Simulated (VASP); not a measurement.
# LuTl (P4/mmm) in VASP: single point with PBEsol

Aim: the single point of LuTl with PBEsol.

All numbers are computed with VASP 6.6.1; they aren't measurements. Logs are shortened: lines on timing, memory, paths and dates and some standing lists are left out, and cuts for length are marked.

## 1. Starting point

The structure is tetragonal, space group P4/mmm (No. 123). Conventional cell: a = 3.424 Å, b = 3.424 Å, c = 4.200 Å, α = 90.00°, β = 90.00°, γ = 90.00°. Lu (site symmetry 4/mmm) is surrounded by 8 Tl at 3.21 Å and 4 Lu at 3.42 Å. Around Tl (site symmetry 4/mmm) lie 8 Lu at 3.21 Å and 4 Tl at 3.42 Å.

The cell comes from a database or a generator and needn't be the stable form of this composition.

## 2. Single point, PBEsol

The input, INCAR:

```
ALGO = Normal ; EDIFF = 1E-6
ENCUT = 520 ; GGA = PS
ISIF = 2 ; ISMEAR = -1
LASPH = True ; LCHARG = True
LELF = True ; LREAL = False
LVHAR = True ; LWAVE = False
NBANDS = 26 ; NELM = 80
PREC = Accurate ; SIGMA = 0.05
```

The input, KPOINTS:

```
k-points
0
Gamma
  11 11 10
```

The input, POSCAR:

```
LuTl
1.0
    3.4243040772      0.0000000000      0.0000000000
    0.0000000000      3.4243040772      0.0000000000
    0.0000000000      0.0000000000      4.2004614438
Lu Tl
1 1
Direct
    0.0000000000      0.0000000000      0.0000000000
    0.5000000000      0.5000000000      0.5000000000
```

Potentials or basis: VASP PAW PBE potentials, release 64 (Lu, Tl_d).

Command:

```bash
$ cat potpaw_PBE.64/Lu/POTCAR potpaw_PBE.64/Tl_d/POTCAR > POTCAR
$ mpirun -np 1 vasp_std > vasp.out
```

OUTCAR:

```text
EDIFF = 1E-6
   ENCUT = 520
   GGA = PS
   ISIF = 2
   ISMEAR = -1
   LASPH = True
   LREAL = False
   NELM = 80
   PREC = Accurate

 ion  position               nearest neighbor table
   1  0.000  0.000  0.000-   2 3.21   2 3.21   2 3.21   2 3.21   2 3.21   2 3.21   2 3.21   2 3.21

   2  0.500  0.500  0.500-   1 3.21   1 3.21   1 3.21   1 3.21   1 3.21   1 3.21   1 3.21   1 3.21

  LATTYP: Found a simple tetragonal cell.
 ALAT       =     3.4243040772
 C/A-ratio  =     1.2266613446

  Lattice vectors:

 A1 = (   3.4243040772,   0.0000000000,   0.0000000000)
 A2 = (   0.0000000000,   3.4243040772,   0.0000000000)
 A3 = (   0.0000000000,   0.0000000000,   4.2004614438)

Analysis of symmetry for initial positions (statically):
=====================================================================
 Subroutine PRICEL returns:
 Original cell was already a primitive cell.

 Routine SETGRP: Setting up the symmetry group for a
 simple tetragonal supercell.

 Subroutine GETGRP returns: Found 16 space group operations
 (whereof 16 operations were pure point group operations)
 out of a pool of 16 trial point group operations.

The static configuration has the point symmetry D_4h.

Analysis of symmetry for dynamics (positions and initial velocities):
=====================================================================
 Subroutine PRICEL returns:
 Original cell was already a primitive cell.

 Routine SETGRP: Setting up the symmetry group for a
 simple tetragonal supercell.

 Subroutine GETGRP returns: Found 16 space group operations
 (whereof 16 operations were pure point group operations)
 out of a pool of 16 trial point group operations.

The dynamic configuration has the point symmetry D_4h.

 Subroutine INISYM returns: Found 16 space group operations
 (whereof 16 operations are pure point group operations),
 and found     1 'primitive' translations

----------------------------------------------------------------------------------------

                                     Primitive cell

  volume of cell :      49.2540

  direct lattice vectors                    reciprocal lattice vectors
     3.424304077  0.000000000  0.000000000     0.292030140  0.000000000  0.000000000
     0.000000000  3.424304077  0.000000000     0.000000000  0.292030140  0.000000000
     0.000000000  0.000000000  4.200461444     0.000000000  0.000000000  0.238069082

  length of vectors
     3.424304077  3.424304077  4.200461444     0.292030140  0.292030140  0.238069082

  position of ions in fractional coordinates (direct lattice)
     0.000000000  0.000000000  0.000000000
     0.500000000  0.500000000  0.500000000

  ion indices of the primitive-cell ions
   primitive index   ion index
                 1           1
                 2           2

----------------------------------------------------------------------------------------

 KPOINTS: k-points

Automatic generation of k-mesh.
 Grid dimensions read from file:
 generate k-points for:   11   11   10

 Generating k-lattice:

  Cartesian coordinates                     Fractional coordinates (reciprocal lattice)
     0.026548195  0.000000000  0.000000000     0.090909091  0.000000000  0.000000000
     0.000000000  0.026548195  0.000000000     0.000000000  0.090909091  0.000000000
     0.000000000  0.000000000  0.023806908     0.000000000  0.000000000  0.100000000

  Length of vectors
     0.026548195  0.026548195  0.023806908

  Shift w.r.t. Gamma in fractional coordinates (k-lattice)
     0.000000000  0.000000000  0.000000000

 Subroutine IBZKPT returns following result:
 ===========================================

 Found    126 irreducible k-points:

 Following reciprocal coordinates:
            Coordinates               Weight
  0.000000  0.000000  0.000000      1.000000
  0.090909  0.000000  0.000000      4.000000
  0.181818  0.000000  0.000000      4.000000
  0.272727  0.000000  0.000000      4.000000
  0.363636  0.000000  0.000000      4.000000
  0.454545  0.000000  0.000000      4.000000
[... 16 lines left out ...]
  0.090909  0.000000  0.100000      8.000000
  0.181818  0.000000  0.100000      8.000000
 [... further k-points ...]
   k-points           NKPTS =    126   k-points in BZ     NKDIM =    126   number of bands    NBANDS=     26
   number of dos      NEDOS =    301   number of ions     NIONS =      2
   total plane-waves  NPLWV =  25088
   dimension x,y,z NGX =    28 NGY =   28 NGZ =   32
   dimension x,y,z NGXF=    56 NGYF=   56 NGZF=   64
   ions per type =               1   1
   NGX,Y,Z   is equivalent  to a cutoff of  13.59, 13.59, 12.66 a.u.
   NGXF,Y,Z  is equivalent  to a cutoff of  27.19, 27.19, 25.33 a.u.
 SYSTEM =  unknown system
   PREC   = accura    normal or accurate (medium, high low for compatibility)
   ISTART =      0    job   : 0-new  1-cont  2-samecut
   ICHARG =      2    charge: 1-file 2-atom 10-const
   ISPIN  =      1    spin polarized calculation?
   LNONCOLLINEAR =      F non collinear calculations
   LSORBIT =      F    spin-orbit coupling
   LASPH  =      T    aspherical Exc in radial PAW
   ENCUT  =  520.0 eV  38.22 Ry    6.18 a.u.   6.37  6.37  7.81*2*pi/ulx,y,z
   NELM   =     80;   NELMIN=  2; NELMDL= -5     # of ELM steps
   EDIFF  = 0.1E-05   stopping-criterion for ELM
   LREAL  =      F    real-space projection
   EDIFFG = 0.1E-04   stopping-criterion for IOM
   NSW    =      0    number of steps for IOM
   IBRION =     -1    ionic relax: 0-MD 1-quasi-New 2-CG
   NFREE  =      0    steps in history (QN), initial steepest desc. (CG)
   ISIF   =      2    stress and relaxation
   ISYM   =      2    0-nonsym 1-usesym 2-fastsym
   POTIM  = 0.5000    time-step for ionic-motion
   TEBEG  =    0.0;   TEEND  =   0.0 temperature during run
   PSTRESS=    0.0 pullay stress
   NELECT =      38.0000    total number of electrons
   NUPDOWN=      -1.0000    fix difference up-down
   EMIN   =  10.00;   EMAX   =-10.00  energy-range for DOS
   EFERMI =   0.00;   METHOD = LEGACY
   ISMEAR =    -1;   SIGMA  =   0.05  broadening in eV -4-tet -1-fermi 0-gaus
   EFERMI_NEDOS =   21; number of points for ismear=-14 and -15
   IALGO  =     38    algorithm
   IMIX   =      4    mixing-type and parameters
     AMIX     =   0.40;   BMIX     =  1.00
     AMIX_MAG =   1.60;   BMIX_MAG =  1.00
  volume/ion in A,a.u.               =      24.63       166.19
  Fermi-wavevector in a.u.,A,eV,Ry     =   1.501489  2.837403 30.673915  2.254469
  Thomas-Fermi vector in A             =   2.612853
   LORBIT       =      0    0 simple, 1 ext, 2 COOP (PROOUT), +10 PAW based schemes
   GGA     = PS    functional components
   LHFCALC =     F    Hartree Fock is set to
   AEXX    =    0.0000 exact exchange contribution
   IVDW    =     0    specifies the selected vdW correction
   LEPSILON=     F    determine dielectric tensor
   LRPA    =     F    only Hartree local field effects (RPA)
 non-spin polarized calculation
  energy-cutoff  :      520.00
  volume of cell :       49.25
 maximum number of plane-waves:      1342
 NGX is ok and might be reduce to    28
   NGX = 13   NGY = 13   NGZ = 15

 number of electron      37.9999990 magnetization

 Free energy of the ion-electron system (eV)
  ---------------------------------------------------
  ext. energy  EPLUGINS =         0.00000000
  ---------------------------------------------------
  free energy    TOTEN  =        -8.21870229 eV

  energy without entropy =       -8.20541686  energy(sigma->0) =       -8.21205958

 E-fermi :   5.7020     XC(G=0): -11.3968

 val. band max:        5.6974856040   @ k =   0.1818   0.0909   0.3000
 cond. band min:       5.7063752680   @ k =   0.0909   0.0909   0.2000
 fundamental gap:      0.0088896640
 Fermi energy:         5.7019529130

 k-point     1 :       0.0000    0.0000    0.0000
  band No.  band energies     occupation
      1     -50.9607      2.00000
      2     -21.6665      2.00000
      3     -21.4809      2.00000
      4     -21.4809      2.00000
      5      -6.1818      2.00000
      6      -6.0148      2.00000
[... 18 lines left out ...]
     25      10.7306      0.00000
     26      10.9326      0.00000

 k-point     2 :       0.0909    0.0000    0.0000
  band No.  band energies     occupation
      1     -50.9598      2.00000
      2     -21.6642      2.00000
      3     -21.5055      2.00000
      4     -21.4790      2.00000
      5      -6.1550      2.00000
      6      -5.9936      2.00000
[... 18 lines left out ...]
     25      11.4750      0.00000
     26      12.1433      0.00000

 k-point     3 :       0.1818    0.0000    0.0000
  band No.  band energies     occupation
      1     -50.9574      2.00000
      2     -21.6582      2.00000
      3     -21.5709      2.00000
      4     -21.4737      2.00000
      5      -6.1032      2.00000
      6      -5.9194      2.00000
[... 18 lines left out ...]
     25      12.4076      0.00000
     26      13.0344      0.00000

 k-point     4 :       0.2727    0.0000    0.0000
  band No.  band energies     occupation
      1     -50.9543      2.00000
      2     -21.6552      2.00000
      3     -21.6503      2.00000
      4     -21.4668      2.00000
      5      -6.0628      2.00000
      6      -5.8281      2.00000
[... 18 lines left out ...]
     25      13.3409      0.00000
     26      13.4579      0.00000
[... 496 lines left out ...]
      1     -50.9606      2.00000
      2     -21.6710      2.00000
      3     -21.4809      2.00000
      4     -21.4809      2.00000
      5      -6.1799      2.00000
      6      -6.0031      2.00000
[... 18 lines left out ...]
     25      11.2056      0.00000
     26      11.4666      0.00000

 k-point    23 :       0.0909    0.0000    0.1000
  band No.  band energies     occupation
      1     -50.9597      2.00000
      2     -21.6687      2.00000
      3     -21.5054      2.00000
      4     -21.4789      2.00000
      5      -6.1532      2.00000
      6      -5.9819      2.00000
[... 18 lines left out ...]
     25      11.8063      0.00000
     26      12.7457      0.00000

 k-point    24 :       0.1818    0.0000    0.1000
  band No.  band energies     occupation
      1     -50.9573      2.00000
      2     -21.6624      2.00000
      3     -21.5705      2.00000
      4     -21.4736      2.00000
      5      -6.1011      2.00000
      6      -5.9082      2.00000
[... 18 lines left out ...]
     25      12.6470      0.00000
     26      13.6850      0.00000

 [... further k-points ...]

------------------------ aborting loop because EDIFF is reached ----------------------------------------

  FORCE on cell =-STRESS in cart. coord.  units (eV):
  Direction    XX          YY          ZZ          XY          YZ          ZX
  --------------------------------------------------------------------------------------
  -------------------------------------------------------------------------------------
  Total       -0.0139234     -0.0139234     -0.0077511      0.0000000     -0.0000000      0.0000000
  in kB       -0.4529123     -0.4529123     -0.2521332      0.0000000     -0.0000000      0.0000000
  external PRESSURE =      -0.3859860 kB  Pullay stress =       0.0000000 kB

 VOLUME and BASIS-vectors are now :
 -----------------------------------------------------------------------------
  energy-cutoff  :      520.00
  volume of cell :       49.25
      direct lattice vectors                 reciprocal lattice vectors
     3.424304077  0.000000000  0.000000000     0.292030140  0.000000000  0.000000000
     0.000000000  3.424304077  0.000000000     0.000000000  0.292030140  0.000000000
     0.000000000  0.000000000  4.200461444     0.000000000  0.000000000  0.238069082

 POSITION                                       TOTAL-FORCE (eV/Angst)
 -----------------------------------------------------------------------------------
      0.00000      0.00000      0.00000         0.000000      0.000000      0.000000
      1.71215      1.71215      2.10023         0.000000      0.000000      0.000000
 -----------------------------------------------------------------------------------
    total drift:                               -0.000000      0.000000      0.000000

  FREE ENERGIE OF THE ION-ELECTRON SYSTEM (eV)
  ---------------------------------------------------
  free  energy   TOTEN  =        -8.2187022949 eV

  energy  without entropy=       -8.2054168581  energy(sigma->0) =       -8.21205958
```

It took 90 s on 1 thread of Intel Xeon Platinum 8375C at 2.90GHz (Ice Lake), shared host; peak memory 0.3 GiB.

Results:

| Item | Value |
| --- | --- |
| Free energy | -8.2187 eV |
| Pressure | 0.0 GPa |
| Band gap on the k mesh | none (metal or under the smearing width) |

Caveat: the PAW data sets were made with another functional, which shifts forces and pressure a little.
